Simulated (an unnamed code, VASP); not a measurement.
## SnO2 (Cassiterite) in two plane-wave programs

Aim: how closely do two programs agree when they are given the same cell, functional and k mesh? The cell is taken from a series of runs on this material, whose earlier steps may have relaxed, scaled, displaced or heated it; both programs get it as it stands.

Calculated with the unnamed code; plane waves, with VASP 6.6.1 beside it; PBE.

## (1) The structure

The structure is tetragonal, space group P4_2/mnm (No. 136). The conventional cell has a = 4.643 Å, b = 4.643 Å, c = 3.123 Å, α = 90.00°, β = 90.00°, γ = 90.00°. Nearest to Sn lie 6 O at 2.00 to 2.02 Å. Nearest to O lie 3 Sn at 2.00 to 2.02 Å. Farther neighbours and most contacts between anions are not listed.

## (2) the unnamed code: single point, PBE, pair 1

The unnamed code runs on its default PAW (the set named soft_2) files.

With cell and atoms fixed, the geometry can't cause a difference; cores, projectors, grids and the points listed under the comparison can.

File input.yaml:

```yaml
crystal:
  lattice:
    - [4.64324, 0.0, 0.0]
    - [0.0, 4.64324, 0.0]
    - [0.0, 0.0, 3.12277]
  atoms:
    - { symbol: Sn, position: [0.0, 0.0, 0.0] }
    - { symbol: Sn, position: [0.5, 0.5, 0.5] }
    - { symbol: O, position: [0.3042738483, 0.3042738483, 0.0] }
    - { symbol: O, position: [0.1957261517, 0.8042738483, 0.5] }
    - { symbol: O, position: [0.6957261517, 0.6957261517, 0.0] }
    - { symbol: O, position: [0.8042738483, 0.1957261517, 0.5] }
kpoints:
  mp_grid: { grid: [6, 6, 8] }
  band_path:
    path:
      - [0.0, 0.0, 0.0]
      - [0.0, 0.5, 0.0]
      - [0.5, 0.5, 0.0]
      - [0.0, 0.0, 0.5]
      - [0.0, 0.5, 0.5]
      - [0.5, 0.5, 0.5]
    npoints: 1
hamiltonian:
  xc: pbe
scf:
  occupations: { method: fermi_dirac, width: 0.02 }
  n_extra_bands: 6
output:
  eigenvalues: true
  forces: true
  stress: true
```

Started as:

```bash
$ dft run input.yaml --threads 3 --pin off --max-ram 92160MiB --backend cuda --devices 1 --max-vram 13GiB --events-out ev --progress --plain --runs-dir out
```

Numbers of over 12 decimals in the logs are rounded to 6 here.

The program printed:

```text
scf.n_extra_bands = 6 over 26 filled bands (N_el = 52.0): the run solves 32 bands
GPUs: using 1 of 1 available (devices: 1).
Engine: dft, x86_64-unknown-linux-gnu
Pseudopotentials: kind: paw
Pseudopotential: Sn, paw, valence charge 14, recommended cutoff 420 eV (normal), Sn.paw
Pseudopotential: O, paw, valence charge 6, recommended cutoff 420 eV (normal), O.paw
Functional definition: PBE
  parameter kappa = 0.804
  parameter beta = 0.066725
  exchange = pbe_x(kappa = kappa, mu = beta*pi^2/3)
  correlation = pbe_c(beta = beta)
device memory: the entry about to start is reckoned to put 2.1 GiB on a device that reports 57.8 GiB free (of which the cap on the GPU budget leaves the run 13.0 GiB)
GPU FFT provider: cuFFT
GPU libraries: cuBLAS 13.8.2, cuFFT 12.4.0, cuSOLVER 12.3.4
Crystal: 6 atoms, lattice volume = 67.326 Å³
Basis set: ecut = 420 eV, 1283 PW (Γ), exchange–correlation on 64×64×48 points (8 copies of the dense FFT grid, shifted against one another)
Bands: 32, of which v1, the nominal top of the filled ones, is band 26 counted from 1 (25 counted from 0)
Symmetry: 16 space group operations
Space group: P42/mnm (ITA 136), of the structure as read, at distance tolerance 4.1e-5 Å
k-points: 50 of 288
Non-local potential: Sn, projectors of the file, l = 0: 2, l = 1: 2, l = 2: 2, l = 3: 2
Non-local potential: O, projectors of the file, l = 0: 2, l = 1: 2, l = 2: 1
PAW form: soft (Blöchl's): semilocal exchange-correlation on the pseudo side does not see the compensation charge
PAW one-centre angular grid: Sn, 590 points (default); XC on 64 Gauss nodes
PAW one-centre angular grid: O, 110 points (default); XC on 64 Gauss nodes
Initial density: superposition of atomic densities (neutral atoms: chi_scale 0, normalization atom), corrected by the library's trained network
Initial wavefunctions: pseudopotential atomic-orbital guess
GPU buffer pool allocated for 24576 grid points (all kernels)
GPU transforms: local potential and band sums: pruned to the plane-wave sphere, on 32×32×24
Functional: x = pbe(κ = 0.804, μ = 0.219515), c = pbe(β = 0.066725)
SCF iter   1: F=—  HF=-14317.365569 eV  |F-HF|=—  |Δ(HF+E_count)|=         —  Δρ=1.19e-3  dr2=2.79e-4  ethr=1.77e-3  ⟨swp⟩=6.8  Hψ=7251  notcnv=0
preconditioner: auto → Resta (q_TF=auto, 2.613 Å⁻¹)  ε∞=3.6  [insulator: Δε(μ)=1.951 eV  Ē_g=20.353 eV  σ=0.020 eV  W_gap=1.00  n_scr=18 (ndim 8)  ℏωp=32.6 eV  f_vac=0.013  D(μ)=0.00/eV (n_scr^D=0)  ε∞_Penn≈3.6]
SCF iter   2: F=—  HF=-14317.366559 eV  |F-HF|=—  |Δ(HF+E_count)|=   9.90e-4  Δρ=6.83e-4  dr2=8.62e-5  ethr=5.36e-7  ⟨swp⟩=3.0  Hψ=3739  notcnv=0  defer=62
SCF iter   3: F=—  HF=-14317.367176 eV  |F-HF|=—  |Δ(HF+E_count)|=   6.17e-4  Δρ=1.87e-4  dr2=1.72e-5  ethr=1.66e-7  ⟨swp⟩=2.8  Hψ=2715  notcnv=0  defer=62
SCF iter   4: F=—  HF=-14317.367185 eV  |F-HF|=—  |Δ(HF+E_count)|=   9.06e-6  Δρ=5.09e-5  dr2=1.06e-6  ethr=3.31e-8  ⟨swp⟩=2.0  Hψ=2120  notcnv=0  defer=62
SCF iter   5: F=—  HF=-14317.367185 eV  |F-HF|=—  |Δ(HF+E_count)|=   6.03e-7  Δρ=2.17e-5  dr2=2.02e-7  ethr=2.04e-9  ⟨swp⟩=2.1  Hψ=2561  notcnv=0  defer=62
SCF iter   6: F=-14317.367186 eV  HF=-14317.367186 eV  |F-HF|=2.48e-9  |Δ(HF+E_count)|=   3.00e-7  Δρ=4.35e-6  dr2=1.17e-8  ethr=1.92e-10  ⟨swp⟩=8.8  Hψ=7267  notcnv=0
SCF 1 converged in 6 iterations: F = -14317.367186 eV  dr2 = 1.17e-8
  greatest PAW one-centre occupation: 0.997 electrons in one spin orbital (limit 2), on the Sn atom at site 0 (counted from 0), in its partial waves of l = 2
device memory: the entry about to start is reckoned to put 1.1 GiB on a device that reports 59.1 GiB free (of which the cap on the GPU budget leaves the run 13.0 GiB)
NSCF: frozen V_eff on 6 k-points
SCF converged after 6 iterations
Free energy (F): -14317.367186 eV
Harris-Foulkes:  -14317.367186 eV  (|F-HF|=2.48e-9)
Internal energy: -14317.367186 eV  (E = F + TS)
E sigma→0 (E₀):  -14317.367186 eV
Fermi energy:    11.450298 eV
--- Per-component energies (eV) ---
  E_band       = -66.954982
  E_kinetic    = 1093.935863
  E_local      = -2735.541842  (includes V_loc(G=0)·N_el)
  E_nonlocal   = 136.254006
  E_hartree    = 1450.121234
  E_xc         = -1056.997810
  E_vxc        = -566.904851  (∫ρ·V_xc dr)
  E_paw        = -8932.790178  (= ΣΔE_a)
  E_vpaw       = -894.950557  (= ΣTr[D̂ρ^β])
  E_aug_tail   = 0.009875  (compensation charges beyond the density's cutoff)
  E_ewald      = -4272.358332
  E_smearing   = -0.000000  (= −TS)
  E_closure    = 0.000000  (closes the sum)
  Σ components = -14317.367186   (vs F -14317.367186, Δ=0.00e0)
--- Forces (eV/Å), atoms counted from 1 ---
  atom   1  Sn    -0.00000000     0.00000000     0.00000000
  atom   2  Sn     0.00000000     0.00000000     0.00000000
  atom   3  O     -0.00038906    -0.00038906     0.00000000
  atom   4  O      0.00038906    -0.00038906     0.00000000
  atom   5  O      0.00038906     0.00038906     0.00000000
  atom   6  O     -0.00038906     0.00038906     0.00000000
  max |Σ_I F_I| component: 0.00e0 eV/Å
--- Stress (GPa, compression-positive) ---
       24.772654       0.000000       0.000000
        0.000000      24.772654       0.000000
        0.000000       0.000000      30.344963
  P = ⅓ Tr σ = 26.6301 GPa (266.301 kbar)
--- Band table (eV; the first three rows and the last of 50) ---
  k-point 0: bands = [... 22 lower, 9.2775, 9.6331, 9.6331, 10.4729, 12.4276, 17.1474, 17.1474, 17.3112, ... 2 higher]
  k-point 1: bands = [... 22 lower, 8.6559, 9.6799, 9.6799, 10.3247, 13.3338, 17.6600, 17.8325, 17.8325, ... 2 higher]
  k-point 2: bands = [... 22 lower, 8.0444, 9.5751, 9.5751, 9.9103, 14.9451, 18.1834, 19.3407, 19.3407, ... 2 higher]
  k-point 49: bands = [... 22 lower, 9.4723, 9.4723, 9.5607, 9.5607, 15.8921, 15.8921, 19.7559, 19.7559, ... 2 higher]
```

Wall time 13 s (1 × NVIDIA H100 80GB HBM3 (shared by up to 6 runs) with 3 threads of AMD EPYC 7R13 (Zen 3), shared host); peak memory 0.92 GiB.

In the SCF lines HF is the Harris–Foulkes energy and dr2 the Hartree energy of the density residual, in eV; the loop may stop once dr2 is under the threshold and the program's other checks hold. Hψ counts applications of the Hamiltonian.

## (3) VASP: single point, PBE, pair 1

The same cell, functional, mesh and smearing now go to VASP, with its own data sets.

Lines of VASP's logs that name or quote its potential files are left out.

File INCAR:

```
SYSTEM = SnO2
PREC = Accurate
ENCUT = 600
EDIFF = 1E-06
NELM = 120
ISMEAR = -1
SIGMA = 0.02
LREAL = .FALSE.
ALGO = Normal
GGA = PE
NBANDS = 32
LORBIT = 11
LWAVE = .FALSE.
LCHARG = .FALSE.
ISIF = 2
LASPH = .TRUE.
GGA_COMPAT = .FALSE.
EFERMI = MIDGAP
KPAR = 2
```

File POSCAR:

```
SnO2
1.0
    4.6432400000      0.0000000000      0.0000000000
    0.0000000000      4.6432400000      0.0000000000
    0.0000000000      0.0000000000      3.1227700000
Sn O
2 4
Direct
    0.0000000000      0.0000000000      0.0000000000
    0.5000000000      0.5000000000      0.5000000000
    0.3042738483      0.3042738483      0.0000000000
    0.1957261517      0.8042738483      0.5000000000
    0.6957261517      0.6957261517      0.0000000000
    0.8042738483      0.1957261517      0.5000000000
```

File KPOINTS:

```
Automatic mesh
0
Gamma
6 6 8
0 0 0
```

The projector-augmented-wave data sets are Sn_d and O (PBE family, release 64).

Started as:

```bash
$ mpirun -np 2 vasp_std
```

The program printed:

```text
[banner, memory and clock lines left out]
running    2 mpi-ranks, on    1 nodes
 distrk:  each k-point on    1 cores,    2 groups
 distr:  one band on    1 cores,    1 groups

 POSCAR found type information on POSCAR SnO
 POSCAR found :  2 types and       6 ions
 LDA part: xc-table for (Slater+PW92), standard interpolation
 POSCAR, INCAR and KPOINTS ok, starting setup
 FFT: planning ... GRIDC
 FFT: planning ... GRID_SOFT
 FFT: planning ... GRID
 WAVECAR not read
 entering main loop
       N       E                     dE             d eps       ncg     rms          rms(c)
DAV:   1     0.689295620171E+03    0.68930E+03   -0.28662E+04  3552   0.284E+03
DAV:   2     0.615886859672E+02   -0.62771E+03   -0.60037E+03  3552   0.730E+02
DAV:   3    -0.378704378834E+02   -0.99459E+02   -0.98168E+02  3608   0.233E+02
DAV:   4    -0.429393716856E+02   -0.50689E+01   -0.50433E+01  3856   0.573E+01
DAV:   5    -0.430883869525E+02   -0.14902E+00   -0.14896E+00  4032   0.101E+01    0.168E+01
DAV:   6    -0.365627138398E+02    0.65257E+01   -0.22413E+01  5288   0.697E+01    0.642E+00
DAV:   7    -0.367003873820E+02   -0.13767E+00   -0.23262E+00  3704   0.889E+00    0.341E+00
DAV:   8    -0.366827784592E+02    0.17609E-01   -0.23334E-01  4640   0.616E+00    0.753E-01
DAV:   9    -0.366721206153E+02    0.10658E-01   -0.63171E-02  5096   0.426E+00    0.153E-01
DAV:  10    -0.366726590262E+02   -0.53841E-03   -0.49091E-03  3760   0.524E-01    0.760E-02
DAV:  11    -0.366727974087E+02   -0.13838E-03   -0.37275E-04  4384   0.150E-01    0.176E-02
DAV:  12    -0.366727968500E+02    0.55871E-06   -0.24863E-05  4424   0.770E-02    0.818E-03
DAV:  13    -0.366727961140E+02    0.73602E-06   -0.68976E-06  4048   0.516E-02
   1 F= -.36672796E+02 E0= -.36672796E+02  d E =-.472430E-23
```

From OUTCAR (step 3):

```text
ion  position               nearest neighbor table
   1  0.000  0.000  0.000-   3 2.00   5 2.00   4 2.02   6 2.02   4 2.02   6 2.02   2 3.64   2 3.64
                             2 3.64   2 3.64   2 3.64   2 3.64   2 3.64   2 3.64
   2  0.500  0.500  0.500-   4 2.00   6 2.00   5 2.02   3 2.02   3 2.02   5 2.02   1 3.64   1 3.64
                             1 3.64   1 3.64   1 3.64   1 3.64   1 3.64   1 3.64
   3  0.304  0.304  0.000-   1 2.00   2 2.02   2 2.02
   4  0.196  0.804  0.500-   2 2.00   1 2.02   1 2.02
   5  0.696  0.696  0.000-   1 2.00   2 2.02   2 2.02
   6  0.804  0.196  0.500-   2 2.00   1 2.02   1 2.02

  LATTYP: Found a simple tetragonal cell.
 ALAT       =     4.6432400000
 C/A-ratio  =     0.6725411566

 Subroutine GETGRP returns: Found 16 space group operations
 (whereof  8 operations were pure point group operations)

The static configuration has the point symmetry D_2h.
 The point group associated with its full space group is D_4h.

 Found     50 irreducible k-points:

   k-points           NKPTS =     50   k-points in BZ     NKDIM =     50   number of bands    NBANDS=     32

   dimension x,y,z NGX =    40 NGY =   40 NGZ =   28
   dimension x,y,z NGXF=    80 NGYF=   80 NGZF=   56

   ENCUT  =  600.0 eV  44.10 Ry    6.64 a.u.   9.27  9.27  6.24*2*pi/ulx,y,z

   NELECT =      52.0000    total number of electrons

 k-points in reciprocal lattice and weights: Automatic mesh
   0.00000000  0.00000000  0.00000000       0.003
   0.16666667  0.00000000  0.00000000       0.014
   0.33333333  0.00000000  0.00000000       0.014
   0.50000000  0.00000000  0.00000000       0.007
   0.16666667  0.16666667  0.00000000       0.014
   0.33333333  0.16666667  0.00000000       0.028
   0.50000000  0.16666667  0.00000000       0.014
   0.33333333  0.33333333  0.00000000       0.014
   0.50000000  0.33333333  0.00000000       0.014
[...]
0.50000000  0.33333333  0.50000000       0.014
   0.50000000  0.50000000  0.50000000       0.003

 average (electrostatic) potential at core
       1 -98.3438       2 -98.3438       3 -67.0674       4 -67.0674       5 -67.0674
       6 -67.0674

 E-fermi :   7.8557

 k-point     1 :       0.0000    0.0000    0.0000
  band No.  band energies     occupation
    ...
     22       5.6792      2.00000
     23       5.6792      2.00000
     24       6.0335      2.00000
     25       6.0335      2.00000
     26       6.8814      2.00000
     27       8.8300      0.00000
     28      13.5361      0.00000
     29      13.5361      0.00000
     30      13.7047      0.00000
     31      17.5619      0.00000
    ...

 k-point     2 :       0.1667    0.0000    0.0000
  band No.  band energies     occupation
    ...
     22       5.5291      2.00000
     23       5.6843      2.00000
     24       5.6968      2.00000
     25       6.0593      2.00000
     26       6.7299      2.00000
     27       9.4761      0.00000
     28      13.3861      0.00000
     29      13.6644      0.00000
     30      13.9060      0.00000
     31      17.9050      0.00000
    ...

 k-point     3 :       0.3333    0.0000    0.0000
  band No.  band energies     occupation
    ...
     22       5.2337      2.00000
     23       5.6970      2.00000
     24       5.7140      2.00000
     25       6.1257      2.00000
     26       6.4146      2.00000
     27      10.7380      0.00000
     28      12.9265      0.00000
     29      14.0414      0.00000
     30      14.2600      0.00000
     31      18.4728      0.00000
    ...

  Total       10.6000226     10.6000226     13.0774311      0.0000000      0.0000000      0.0000000
  in kB      252.2522860    252.2522860    311.2080061      0.0000000      0.0000000      0.0000000
  external PRESSURE =     271.9041927 kB  Pullay stress =       0.0000000 kB

  energy-cutoff  :      600.00
  volume of cell :       67.33
      direct lattice vectors                 reciprocal lattice vectors
     4.643240000  0.000000000  0.000000000     0.215366856  0.000000000  0.000000000
     0.000000000  4.643240000  0.000000000     0.000000000  0.215366856  0.000000000
     0.000000000  0.000000000  3.122770000     0.000000000  0.000000000  0.320228515

 POSITION                                       TOTAL-FORCE (eV/Angst)
 -----------------------------------------------------------------------------------
      0.00000      0.00000      0.00000         0.000000     -0.000000      0.000000
      2.32162      2.32162      1.56139         0.000000     -0.000000      0.000000
      1.41282      1.41282      0.00000        -0.012482     -0.012482      0.000000
      0.90880      3.73444      1.56139         0.012482     -0.012482      0.000000
      3.23042      3.23042      0.00000         0.012482      0.012482      0.000000
      3.73444      0.90880      1.56139        -0.012482      0.012482      0.000000
 -----------------------------------------------------------------------------------
    total drift:                               -0.000000      0.000000     -0.000000

  FREE ENERGIE OF THE ION-ELECTRON SYSTEM (eV)
  ---------------------------------------------------
  free  energy   TOTEN  =       -36.6727961140 eV

  energy  without entropy=      -36.6727961140  energy(sigma->0) =      -36.67279611

 total charge
# of ion       s       p       d       tot
------------------------------------------
    1        0.886   1.192  10.464  12.541
    2        0.886   1.192  10.464  12.541
    3        1.558   3.567   0.000   5.125
    4        1.558   3.567   0.000   5.125
    5        1.558   3.567   0.000   5.125
    6        1.558   3.567   0.000   5.125
--------------------------------------------------
tot          8.003  16.652  20.927  45.582

[... 3 further parts left out ...]
```

The run ends at a pressure of 27.19 GPa, with forces up to 0.018 eV/Å.

## (4) Comparison

Known differences besides the potentials themselves: the cutoff is 420 eV in the unnamed code and 600 eV in VASP. Total energies have different zeros and are not compared.

The two programs side by side:

| quantity | unnamed code | VASP | difference |
| --- | --- | --- | --- |
| pressure (GPa) | 26.63 | 27.19 | -0.56 |
| gap on the k mesh (eV) | 1.955 | 1.949 | +0.006 |

The largest component of a force difference here is 12 meV/Å. A gap on the mesh is an upper bound, since the band edges may lie between its points.

## (5) VASP: single point, PBE, pair 2

With cell and atoms fixed, the geometry can't cause a difference; cores, projectors, grids and the points listed under the comparison can. The cell compared in this pair holds 68.67 Å³, against 67.33 Å³ for the pair before.

INCAR is that of step 3.

File POSCAR:

```
SnO2
1.0
    4.7380000000      0.0000000000      0.0000000000
    0.0000000000      4.7380000000      0.0000000000
    0.0000000000      0.0000000000      3.0590400000
Sn O
2 4
Direct
    0.0000000000      0.0000000000      0.0000000000
    0.5000000000      0.5000000000      0.5000000000
    0.3030055605      0.3030055605      0.0000000000
    0.1969944395      0.8030055605      0.5000000000
    0.6969944395      0.6969944395      0.0000000000
    0.8030055605      0.1969944395      0.5000000000
```

KPOINTS is that of step 3.

Started as:

```bash
$ mpirun -np 2 vasp_std
```

The program printed:

```text
[... set-up lines as in an earlier step ...]
 entering main loop
       N       E                     dE             d eps       ncg     rms          rms(c)
DAV:   1     0.687699691701E+03    0.68770E+03   -0.28835E+04  3488   0.283E+03
DAV:   2     0.619907212148E+02   -0.62571E+03   -0.59834E+03  3496   0.726E+02
DAV:   3    -0.377064047739E+02   -0.99697E+02   -0.98546E+02  3592   0.234E+02
DAV:   4    -0.429385463799E+02   -0.52321E+01   -0.52038E+01  3912   0.579E+01
[...]
DAV:  12    -0.367669987980E+02   -0.22877E-06   -0.22533E-05  4568   0.687E-02    0.843E-03
DAV:  13    -0.367669977797E+02    0.10183E-05   -0.77428E-06  4048   0.483E-02    0.291E-03
DAV:  14    -0.367669973276E+02    0.45205E-06   -0.98237E-07  2448   0.132E-02
   1 F= -.36766997E+02 E0= -.36766997E+02  d E =-.341070E-21
```

From OUTCAR (step 5):

```text
  Total        7.7284308      7.7284308     14.1650752      0.0000000      0.0000000      0.0000000
  in kB      180.3128326    180.3128326    330.4868604      0.0000000      0.0000000      0.0000000
  external PRESSURE =     230.3708419 kB  Pullay stress =       0.0000000 kB

 POSITION                                       TOTAL-FORCE (eV/Angst)
 -----------------------------------------------------------------------------------
      0.00000      0.00000      0.00000        -0.000000      0.000000      0.000000
      2.36900      2.36900      1.52952        -0.000000      0.000000      0.000000
      1.43564      1.43564      0.00000        -0.017711     -0.017711     -0.000000
      0.93336      3.80464      1.52952         0.017711     -0.017711     -0.000000
      3.30236      3.30236      0.00000         0.017711      0.017711      0.000000
      3.80464      0.93336      1.52952        -0.017711      0.017711      0.000000
 -----------------------------------------------------------------------------------
    total drift:                               -0.000000      0.000000     -0.000000

  FREE ENERGIE OF THE ION-ELECTRON SYSTEM (eV)
  ---------------------------------------------------
  free  energy   TOTEN  =       -36.7669973276 eV

  energy  without entropy=      -36.7669973276  energy(sigma->0) =      -36.76699733

[... 1 part as in an earlier step ...]

[... 2 further parts left out ...]
[key lines of the parts left out:]
E-fermi :   7.5201
```

The run ends at a pressure of 23.04 GPa, with forces up to 0.025 eV/Å.

(Part 1 of 2 ends here.)

[Lines on the potential files, build, host, timing and source positions are cut from VASP's logs without a mark.]

[Logs are printed without paths, hosts, clocks, repeated set-up lines and the standing remarks that a program may print on its own settings, such as how far it seeks lower states.]

[Hosts, paths, dates, database ids (printed as entryN), source tags and the programs' standing remarks are cut or masked in the printed files.]

[VASP runs that did not converge can be left out without a line of their own.]
